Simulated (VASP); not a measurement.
# Gap, carriers and strain in GaAs, part 2 of 3

The runs below take GaAs at its given cell and follow the band edges through several levels. The start is a cell from a database of measured crystal structures.

VASP 6.6.1, plane waves and PAW; the level of theory is named at each step.

So far, least gap on mesh and path (eV): step 3 (bands on a dense mesh, PBEsol) 0.455; step 5 (bands with spin-orbit coupling, PBEsol, spin-orbit coupling) 0.346.

## (8) Bands on the mesh of the strain series

The unstrained gap is taken on the mesh of the strained cells, so that mesh errors cancel.

The input, INCAR:

```
SYSTEM = GaAs
PREC = Accurate
ENCUT = 400
EDIFF = 1E-06
NELM = 100
ISMEAR = 0
SIGMA = 0.02
LREAL = .FALSE.
ALGO = Normal
GGA = PS
NBANDS = 21
LORBIT = 11
LWAVE = .FALSE.
LCHARG = .FALSE.
KPAR = 4
ISIF = 2
```

The input, POSCAR:

```
GaAs
1.0
    0.0000000000      2.8268500000      2.8268500000
    2.8268500000      0.0000000000      2.8268500000
    2.8268500000      2.8268500000      0.0000000000
Ga As
1 1
Direct
    0.0000000000      0.0000000000      0.0000000000
    0.7500000000      0.7500000000      0.7500000000
```

The input, KPOINTS:

```
Automatic mesh
0
Gamma
8 8 8
0 0 0
```

The input, KPOINTS_OPT:

```
Line mode
16
Line-mode
Reciprocal
  0.00000000   0.00000000   0.00000000 GAMMA
  0.50000000   0.00000000   0.50000000 X

  0.50000000   0.00000000   0.50000000 X
  0.50000000   0.25000000   0.75000000 W

  0.50000000   0.25000000   0.75000000 W
  0.37500000   0.37500000   0.75000000 K

  0.37500000   0.37500000   0.75000000 K
  0.00000000   0.00000000   0.00000000 GAMMA

  0.00000000   0.00000000   0.00000000 GAMMA
  0.50000000   0.50000000   0.50000000 L

  0.50000000   0.50000000   0.50000000 L
  0.62500000   0.25000000   0.62500000 U

  0.62500000   0.25000000   0.62500000 U
  0.50000000   0.25000000   0.75000000 W

  0.50000000   0.25000000   0.75000000 W
  0.50000000   0.50000000   0.50000000 L

  0.50000000   0.50000000   0.50000000 L
  0.37500000   0.37500000   0.75000000 K

  0.62500000   0.25000000   0.62500000 U
  0.50000000   0.00000000   0.50000000 X
```

Potentials, in the order of the species: Ga_d and As (PBE family, release 64).

Command:

```bash
$ mpirun -np 4 vasp_std
```

Wall time 28 s (4 MPI ranks of AMD EPYC 7R43, shared host); peak memory 0.6 GiB.

This step gave:

```
SCF cycles                        : 12
bands                             : 21
irreducible k-points              : 29
free energy (TOTEN)               : -9.085 eV
Fermi energy                      : 3.910 eV
pressure                          : 0.1237 GPa
least gap on mesh and path        : 0.4541 eV
least direct gap on mesh and path : 0.4542 eV
```

The electronic bands at the labelled points (eV, zero at the valence-band top; v1 is the highest filled band, c1 the lowest empty one):

```
          point     v3     v2     v1    c1    c2     c3     c4
              Γ   0.00   0.00   0.00  0.45  3.69   3.69   3.69
0.47 of the way  -3.84  -1.58  -1.58  2.00  3.26   6.29   6.29
              X  -6.85  -2.70  -2.70  1.35  1.57  10.13  10.13
0.53 of the way  -6.75  -3.22  -3.12  2.59  2.82   7.88   8.09
              W  -6.66  -3.58  -3.38  4.59  4.63   5.34   5.94
0.47 of the way  -6.66  -3.79  -2.86  2.98  4.65   6.46   6.87
              K  -6.66  -3.91  -2.28  1.87  4.57   7.88   8.02
0.47 of the way  -4.83  -2.68  -0.79  2.69  4.85   4.92   5.54
              Γ   0.00   0.00   0.00  0.45  3.69   3.69   3.69
0.47 of the way  -3.89  -0.63  -0.63  1.43  4.51   4.51   5.61
              L  -6.68  -1.15  -1.15  0.93  4.58   4.58   7.58
0.53 of the way  -6.54  -3.18  -1.69  2.32  4.74   5.95   7.35
              U  -6.66  -3.91  -2.28  1.87  4.57   7.88   8.02
0.47 of the way  -6.66  -3.81  -2.76  2.75  4.63   6.68   7.05
              W  -6.66  -3.58  -3.38  4.59  4.63   5.34   5.94
0.47 of the way  -6.52  -3.38  -2.06  3.10  4.09   6.38   7.63
              L  -6.68  -1.15  -1.15  0.93  4.58   4.58   7.58
0.53 of the way  -6.54  -3.18  -1.69  2.32  4.74   5.95   7.35
              K  -6.66  -3.91  -2.28  1.87  4.57   7.88   8.02
      jump to U  -6.66  -3.91  -2.28  1.87  4.57   7.88   8.02
0.47 of the way  -6.80  -3.29  -2.57  1.57  2.60   9.05   9.29
              X  -6.85  -2.70  -2.70  1.35  1.57  10.13  10.13
```

Of the projections kept (Ga, As), the largest for each band there; the rest of the weight can lie on other orbitals:

```
point       v3       v2       v1       c1       c2       c3       c4
    Γ  As 0.74  As 0.74  As 0.74  Ga 0.54  Ga 0.79  Ga 0.79  Ga 0.79
    X  Ga 0.75  As 0.61  As 0.61  Ga 0.65  Ga 0.62  Ga 0.57  Ga 0.57
    W  Ga 0.76  As 0.63  As 0.56  As 0.57  As 0.73  Ga 0.73  Ga 0.75
    K  Ga 0.74  As 0.59  As 0.62  Ga 0.63  As 0.54  Ga 0.59  Ga 0.56
    Γ  As 0.74  As 0.74  As 0.74  Ga 0.54  Ga 0.79  Ga 0.79  Ga 0.79
    L  Ga 0.63  As 0.66  As 0.66  Ga 0.63  Ga 0.68  Ga 0.68  As 0.55
```

The path shows a direct gap of 0.45 eV (valence top at Γ, conduction bottom at Γ).

## (9) Strained cell, atoms relaxed, strain hydrostatic -0.5 %

Strain can move atoms inside the cell where symmetry leaves them free, so a relaxation comes before the gap is read.

INCAR, as its differences from that of step 8:

```diff
@@ -10,3 +10,3 @@
 GGA = PS
-NBANDS = 21
+NBANDS = 15
 LORBIT = 11
@@ -15,2 +15,5 @@
 KPAR = 4
+IBRION = 2
+NSW = 30
 ISIF = 2
+EDIFFG = -0.003
```

The input, POSCAR:

```
GaAs
1.0
    0.0000000000      2.8127157500      2.8127157500
    2.8127157500      0.0000000000      2.8127157500
    2.8127157500      2.8127157500      0.0000000000
Ga As
1 1
Direct
    0.0000000000      0.0000000000      0.0000000000
    0.7500000000      0.7500000000      0.7500000000
```

KPOINTS is that of step 8.

Command:

```bash
$ mpirun -np 4 vasp_std
```

The job ended after 9.6 s (4 MPI ranks; peak memory 0.51 GiB).

The forces vanish from the start, and no atom moves.

Numbers from this step:

* bands: 15
* free energy (TOTEN): -9.082 eV
* Fermi energy: 4.030 eV
* pressure: 1.230 GPa
* gap on the k-mesh: 0.5675 eV
* least direct gap on the k-mesh: 0.5675 eV

## (10) Bands of the strained cell, strain hydrostatic -0.5 %

The gap is read at the strained, relaxed geometry.

INCAR, as its differences from that of step 9:

```diff
@@ -10,3 +10,3 @@
 GGA = PS
-NBANDS = 15
+NBANDS = 21
 LORBIT = 11
@@ -15,5 +15,2 @@
 KPAR = 4
-IBRION = 2
-NSW = 30
 ISIF = 2
-EDIFFG = -0.003
```

POSCAR is that of step 9.

KPOINTS is that of step 9.

KPOINTS_OPT is that of step 8.

Command:

```bash
$ mpirun -np 4 vasp_std
```

It took 41 s on 4 MPI ranks; peak memory 0.59 GiB.

Numbers from this step:

```yaml
bands: 21
fermi_energy: 4.112 eV
pressure: 1.226 GPa
least_gap_on_mesh_and_path: 0.5673 eV
least_direct_gap_on_mesh_and_path: 0.5674 eV
```

Electronic bands along the path, in eV, zero at the valence-band top; v1 is the highest filled band, c1 the lowest empty one:

| point | v3 | v2 | v1 | c1 | c2 | c3 | c4 |
| --- | --- | --- | --- | --- | --- | --- | --- |
| Γ | 0.00 | 0.00 | 0.00 | 0.57 | 3.69 | 3.69 | 3.69 |
| 0.53 of the way | -4.39 | -1.87 | -1.87 | 1.78 | 3.13 | 6.91 | 6.91 |
| X | -6.92 | -2.75 | -2.75 | 1.32 | 1.56 | 10.25 | 10.25 |
| 0.53 of the way | -6.82 | -3.28 | -3.18 | 2.59 | 2.83 | 7.95 | 8.16 |
| W | -6.73 | -3.65 | -3.46 | 4.64 | 4.66 | 5.39 | 5.94 |
| 0.47 of the way | -6.72 | -3.86 | -2.92 | 2.99 | 4.68 | 6.52 | 6.91 |
| K | -6.73 | -3.98 | -2.32 | 1.86 | 4.60 | 7.96 | 8.09 |
| 0.47 of the way | -4.86 | -2.74 | -0.80 | 2.74 | 4.89 | 4.94 | 5.57 |
| Γ | 0.00 | 0.00 | 0.00 | 0.57 | 3.69 | 3.69 | 3.69 |
| 0.47 of the way | -3.92 | -0.64 | -0.64 | 1.49 | 4.52 | 4.52 | 5.68 |
| L | -6.77 | -1.17 | -1.17 | 0.97 | 4.59 | 4.59 | 7.59 |
| 0.47 of the way | -6.63 | -2.96 | -1.62 | 2.33 | 4.52 | 5.69 | 7.69 |
| U | -6.73 | -3.98 | -2.32 | 1.86 | 4.60 | 7.96 | 8.09 |
| 0.53 of the way | -6.72 | -3.86 | -2.92 | 2.99 | 4.68 | 6.52 | 6.91 |
| W | -6.73 | -3.65 | -3.46 | 4.64 | 4.66 | 5.39 | 5.94 |
| 0.53 of the way | -6.61 | -3.19 | -1.90 | 2.89 | 4.07 | 6.20 | 7.72 |
| L | -6.77 | -1.17 | -1.17 | 0.97 | 4.59 | 4.59 | 7.59 |
| 0.53 of the way | -6.61 | -3.23 | -1.72 | 2.34 | 4.77 | 5.98 | 7.41 |
| K | -6.73 | -3.98 | -2.32 | 1.86 | 4.60 | 7.96 | 8.09 |
| jump to U | -6.73 | -3.98 | -2.32 | 1.86 | 4.60 | 7.96 | 8.09 |
| 0.47 of the way | -6.87 | -3.36 | -2.63 | 1.55 | 2.60 | 9.15 | 9.38 |
| X | -6.92 | -2.75 | -2.75 | 1.32 | 1.56 | 10.25 | 10.25 |

Of the projections kept (Ga, As), the largest for each band there; the rest of the weight can lie on other orbitals:

```csv
point,v3,v2,v1,c1,c2,c3,c4
Γ,As 0.74,As 0.74,As 0.74,Ga 0.53,Ga 0.79,Ga 0.79,Ga 0.79
X,Ga 0.74,As 0.61,As 0.61,Ga 0.64,Ga 0.63,Ga 0.57,Ga 0.57
W,Ga 0.76,As 0.63,As 0.56,As 0.73,As 0.57,Ga 0.72,Ga 0.75
K,Ga 0.74,As 0.59,As 0.62,Ga 0.63,As 0.54,Ga 0.59,Ga 0.56
Γ,As 0.74,As 0.74,As 0.74,Ga 0.53,Ga 0.79,Ga 0.79,Ga 0.79
L,Ga 0.62,As 0.65,As 0.65,Ga 0.63,Ga 0.67,Ga 0.67,As 0.54
```

The path shows a direct gap of 0.57 eV (valence top at Γ, conduction bottom at Γ).

## (11) Strained cell, atoms relaxed, strain hydrostatic 0.5 %

INCAR, as its differences from that of step 10:

```diff
@@ -10,3 +10,3 @@
 GGA = PS
-NBANDS = 21
+NBANDS = 15
 LORBIT = 11
@@ -15,2 +15,5 @@
 KPAR = 4
+IBRION = 2
+NSW = 30
 ISIF = 2
+EDIFFG = -0.003
```

The input, POSCAR:

```
GaAs
1.0
    0.0000000000      2.8409842500      2.8409842500
    2.8409842500      0.0000000000      2.8409842500
    2.8409842500      2.8409842500      0.0000000000
Ga As
1 1
Direct
    0.0000000000      0.0000000000      0.0000000000
    0.7500000000      0.7500000000      0.7500000000
```

KPOINTS is that of step 10.

Command:

```bash
$ mpirun -np 4 vasp_std
```

The job ended after 9.8 s (4 MPI ranks; peak memory 0.52 GiB; 36 s of CPU time).

The forces vanish from the start, and no atom moves.

## (12) Bands of the strained cell, strain hydrostatic 0.5 %

INCAR, as its differences from that of step 11:

```diff
@@ -10,3 +10,3 @@
 GGA = PS
-NBANDS = 15
+NBANDS = 21
 LORBIT = 11
@@ -15,5 +15,2 @@
 KPAR = 4
-IBRION = 2
-NSW = 30
 ISIF = 2
-EDIFFG = -0.003
```

POSCAR is that of step 11.

KPOINTS is that of step 11.

KPOINTS_OPT is that of step 10.

Command:

```bash
$ mpirun -np 4 vasp_std
```

Run time: 35 s. Hardware: 4 MPI ranks; peak memory 0.59 GiB; 2.2 min of CPU time.

The run ends at a pressure of -0.90 GPa.

## (13) Strained cell, atoms relaxed, strain along x -0.5 %

INCAR, as its differences from that of step 12:

```diff
@@ -10,3 +10,3 @@
 GGA = PS
-NBANDS = 21
+NBANDS = 15
 LORBIT = 11
@@ -15,2 +15,5 @@
 KPAR = 4
+IBRION = 2
+NSW = 30
 ISIF = 2
+EDIFFG = -0.003
```

The input, POSCAR:

```
GaAs
1.0
    0.0000000000      2.8268500000      2.8268500000
    2.8127157500      0.0000000000      2.8268500000
    2.8127157500      2.8268500000      0.0000000000
Ga As
1 1
Direct
    0.0000000000      0.0000000000      0.0000000000
    0.7500000000      0.7500000000      0.7500000000
```

KPOINTS is that of step 12.

Command:

```bash
$ mpirun -np 4 vasp_std
```

It took 14 s on 4 MPI ranks; peak memory 0.55 GiB; 52 s of CPU time.

The run keeps the 8 symmetry operations of its start, so it cannot find a distortion of lower symmetry.

The forces vanish from the start, and no atom moves.

## (14) Bands of the strained cell, strain along x -0.5 %

INCAR, as its differences from that of step 13:

```diff
@@ -10,3 +10,3 @@
 GGA = PS
-NBANDS = 15
+NBANDS = 21
 LORBIT = 11
@@ -15,5 +15,2 @@
 KPAR = 4
-IBRION = 2
-NSW = 30
 ISIF = 2
-EDIFFG = -0.003
```

POSCAR is that of step 13.

KPOINTS is that of step 13.

The input, KPOINTS_OPT:

```
Line mode
16
Line-mode
Reciprocal
  0.00000000   0.00000000   0.00000000 GAMMA
  0.50000000   0.00000000   0.50000000 X

  0.50000000   0.00000000   0.50000000 X
  0.75251888   0.25251888   0.50000000 Y

  0.75251888   0.25251888   0.50000000 Y
  0.75251888   0.37625944   0.37625944 S

  0.75251888   0.37625944   0.37625944 S
  0.00000000   0.00000000   0.00000000 GAMMA

  0.00000000   0.00000000   0.00000000 GAMMA
  0.00000000  -0.50000000  -0.50000000 Z

  0.00000000  -0.50000000  -0.50000000 Z
  0.24748112  -0.37625944  -0.37625944 S1

  0.24748112  -0.37625944  -0.37625944 S1
  0.50000000   0.00000000   0.00000000 N

  0.50000000   0.00000000   0.00000000 N
  0.50000000  -0.25000000   0.25000000 P

  0.50000000  -0.25000000   0.25000000 P
  0.24748112  -0.50000000  -0.25251888 Y1

  0.24748112  -0.50000000  -0.25251888 Y1
  0.00000000  -0.50000000  -0.50000000 Z

  0.50000000   0.00000000   0.50000000 X
  0.50000000  -0.25000000   0.25000000 P
```

Command:

```bash
$ mpirun -np 4 vasp_std
```

Wall time 46 s (4 MPI ranks); peak memory 0.68 GiB.

Electronic bands along the path, in eV, zero at the valence-band top; v1 is the highest filled band, c1 the lowest empty one:

| point | v3 | v2 | v1 | c1 | c2 | c3 | c4 |
| --- | --- | --- | --- | --- | --- | --- | --- |
| Γ | -0.03 | -0.03 | 0.00 | 0.47 | 3.66 | 3.67 | 3.67 |
| 0.47 of the way | -3.87 | -1.61 | -1.59 | 2.00 | 3.25 | 6.26 | 6.33 |
| X | -6.90 | -2.73 | -2.72 | 1.33 | 1.56 | 10.13 | 10.16 |
| 0.47 of the way | -6.82 | -3.17 | -3.08 | 2.33 | 2.57 | 8.22 | 8.40 |
| Y | -6.70 | -3.62 | -3.43 | 4.57 | 4.59 | 5.33 | 5.90 |
| 0.53 of the way | -6.69 | -3.85 | -2.81 | 2.68 | 4.54 | 6.72 | 7.08 |
| S | -6.69 | -3.94 | -2.34 | 1.81 | 4.48 | 7.91 | 8.05 |
| 0.47 of the way | -4.87 | -2.72 | -0.84 | 2.67 | 4.88 | 4.91 | 5.52 |
| Γ | -0.03 | -0.03 | 0.00 | 0.47 | 3.66 | 3.67 | 3.67 |
| 0.47 of the way | -3.85 | -1.63 | -1.63 | 1.96 | 3.26 | 6.29 | 6.29 |
| Z | -6.87 | -2.76 | -2.76 | 1.30 | 1.52 | 10.15 | 10.15 |
| 0.53 of the way | -6.82 | -3.34 | -2.64 | 1.51 | 2.53 | 9.08 | 9.31 |
| S1 | -6.69 | -3.94 | -2.34 | 1.81 | 4.48 | 7.91 | 8.05 |
| 0.53 of the way | -6.60 | -2.93 | -1.64 | 2.27 | 4.51 | 5.65 | 7.58 |
| N | -6.73 | -1.20 | -1.16 | 0.92 | 4.55 | 4.58 | 7.57 |
| 0.53 of the way | -6.56 | -3.43 | -2.09 | 3.13 | 4.09 | 6.39 | 7.63 |
| P | -6.71 | -3.62 | -3.43 | 4.63 | 4.64 | 5.39 | 5.96 |
| 0.53 of the way | -6.71 | -3.95 | -2.31 | 1.88 | 4.60 | 7.82 | 7.89 |
| Y1 | -6.70 | -3.62 | -3.43 | 4.57 | 4.59 | 5.33 | 5.90 |
| 0.53 of the way | -6.80 | -3.18 | -3.09 | 2.26 | 2.49 | 8.32 | 8.50 |
| Z | -6.87 | -2.76 | -2.76 | 1.30 | 1.52 | 10.15 | 10.15 |
| jump to X | -6.90 | -2.73 | -2.72 | 1.33 | 1.56 | 10.13 | 10.16 |
| 0.53 of the way | -6.80 | -3.25 | -3.15 | 2.59 | 2.83 | 7.93 | 8.14 |
| P | -6.71 | -3.62 | -3.43 | 4.63 | 4.64 | 5.39 | 5.96 |

Of the projections kept (Ga, As), the largest for each band there; the rest of the weight can lie on other orbitals:

```csv
point,v3,v2,v1,c1,c2,c3,c4
Γ,As 0.74,As 0.74,As 0.74,Ga 0.54,Ga 0.79,Ga 0.79,Ga 0.79
X,Ga 0.74,As 0.61,As 0.61,Ga 0.64,Ga 0.63,Ga 0.57,Ga 0.57
Y,Ga 0.76,As 0.63,As 0.56,As 0.57,As 0.72,Ga 0.72,Ga 0.75
S,Ga 0.74,As 0.59,As 0.62,Ga 0.63,As 0.53,Ga 0.59,Ga 0.56
Γ,As 0.74,As 0.74,As 0.74,Ga 0.54,Ga 0.79,Ga 0.79,Ga 0.79
Z,Ga 0.74,As 0.61,As 0.61,Ga 0.65,Ga 0.63,Ga 0.57,Ga 0.57
```

The path shows a direct gap of 0.47 eV (valence top at Γ, conduction bottom at Γ).

## (15) Strained cell, atoms relaxed, strain along x 0.5 %

INCAR, as its differences from that of step 14:

```diff
@@ -10,3 +10,3 @@
 GGA = PS
-NBANDS = 21
+NBANDS = 15
 LORBIT = 11
@@ -15,2 +15,5 @@
 KPAR = 4
+IBRION = 2
+NSW = 30
 ISIF = 2
+EDIFFG = -0.003
```

The input, POSCAR:

```
GaAs
1.0
    0.0000000000      2.8268500000      2.8268500000
    2.8409842500      0.0000000000      2.8268500000
    2.8409842500      2.8268500000      0.0000000000
Ga As
1 1
Direct
    0.0000000000      0.0000000000      0.0000000000
    0.7500000000      0.7500000000      0.7500000000
```

KPOINTS is that of step 14.

Command:

```bash
$ mpirun -np 4 vasp_std
```

It took 16 s on 4 MPI ranks; peak memory 0.55 GiB; 62 s of CPU time.

The forces vanish from the start, and no atom moves.

## (16) Bands of the strained cell, strain along x 0.5 %

INCAR, as its differences from that of step 15:

```diff
@@ -10,3 +10,3 @@
 GGA = PS
-NBANDS = 15
+NBANDS = 21
 LORBIT = 11
@@ -15,5 +15,2 @@
 KPAR = 4
-IBRION = 2
-NSW = 30
 ISIF = 2
-EDIFFG = -0.003
```

POSCAR is that of step 15.

KPOINTS is that of step 15.

The input, KPOINTS_OPT:

```
Line mode
16
Line-mode
Reciprocal
  0.00000000   0.00000000   0.00000000 GAMMA
 -0.50000000  -0.50000000   0.00000000 X

 -0.50000000  -0.50000000   0.00000000 X
 -0.74751863  -0.50000000  -0.24751863 Y

 -0.74751863  -0.50000000  -0.24751863 Y
 -0.74751863  -0.37375931  -0.37375931 S

 -0.74751863  -0.37375931  -0.37375931 S
  0.00000000   0.00000000   0.00000000 GAMMA

  0.00000000   0.00000000   0.00000000 GAMMA
  0.00000000   0.50000000   0.50000000 Z

  0.00000000   0.50000000   0.50000000 Z
 -0.25248137   0.37375931   0.37375931 S1

 -0.25248137   0.37375931   0.37375931 S1
 -0.50000000   0.00000000   0.00000000 N

 -0.50000000   0.00000000   0.00000000 N
 -0.50000000  -0.25000000   0.25000000 P

 -0.50000000  -0.25000000   0.25000000 P
 -0.25248137   0.24751863   0.50000000 Y1

 -0.25248137   0.24751863   0.50000000 Y1
  0.00000000   0.50000000   0.50000000 Z

 -0.50000000  -0.50000000   0.00000000 X
 -0.50000000  -0.25000000   0.25000000 P
```

Command:

```bash
$ mpirun -np 4 vasp_std
```

It took 61 s on 4 MPI ranks; peak memory 0.68 GiB; 4 min of CPU time.

Within 0.02 Å the cell has space group F-43m; at a tight tolerance a small distortion makes it I-4m2.

## (17) Deformation of the gap

This step: gap under strain, PBEsol; plane waves and PAW (VASP 6.6.1).

The slopes are differences of the gaps above.

Derived from the runs above.

Linear strain along the axis, or along all three; slopes differ where strain splits an edge or moves it to another point. Gap under strain:

```csv
strain,gap at -0.5 % (eV),gap unstrained (eV),gap at +0.5 % (eV),slope under compression (eV per unit strain),slope under tension (eV per unit strain)
hydrostatic,0.5673,0.4541,0.3428,-22.64,-22.26
along x,0.4724,0.4541,0.4072,-3.66,-9.38
```

## (18) Orbitals for bands with HSE06

This step: PBE; plane waves and PAW (Ga_d, As) (VASP 6.6.1).

The hybrid starts from PBE orbitals, which saves many expensive cycles.

The input, INCAR:

```
SYSTEM = GaAs
PREC = Accurate
ENCUT = 400
EDIFF = 1E-05
NELM = 100
ISMEAR = 0
SIGMA = 0.02
LREAL = .FALSE.
ALGO = Normal
GGA = PE
NBANDS = 15
LORBIT = 11
LWAVE = .TRUE.
LCHARG = .FALSE.
KPAR = 4
```

The input, POSCAR:

```
GaAs
1.0
    0.0000000000      2.8268500000      2.8268500000
    2.8268500000      0.0000000000      2.8268500000
    2.8268500000      2.8268500000      0.0000000000
Ga As
1 1
Direct
    0.0000000000      0.0000000000      0.0000000000
    0.7500000000      0.7500000000      0.7500000000
```

The input, KPOINTS:

```
Automatic mesh
0
Gamma
4 4 4
0 0 0
```

Command:

```bash
$ mpirun -np 4 vasp_std
```

Wall time 5.2 s (4 MPI ranks); peak memory 0.48 GiB; 17 s of CPU time.

[end of part 2 of 3]

[Lines on the potential files, build, host, timing and source positions are cut from VASP's logs without a mark.]

[Logs are printed without paths, hosts, clocks, repeated set-up lines and the standing remarks that a program may print on its own settings, such as how far it seeks lower states.]

[Hosts, paths, dates, database ids (printed as entryN), source tags and the programs' standing remarks are cut or masked in the printed files.]

[In band tables of VASP the shares of atoms and orbitals are scaled to a sum of 1 inside the atoms' spheres.]
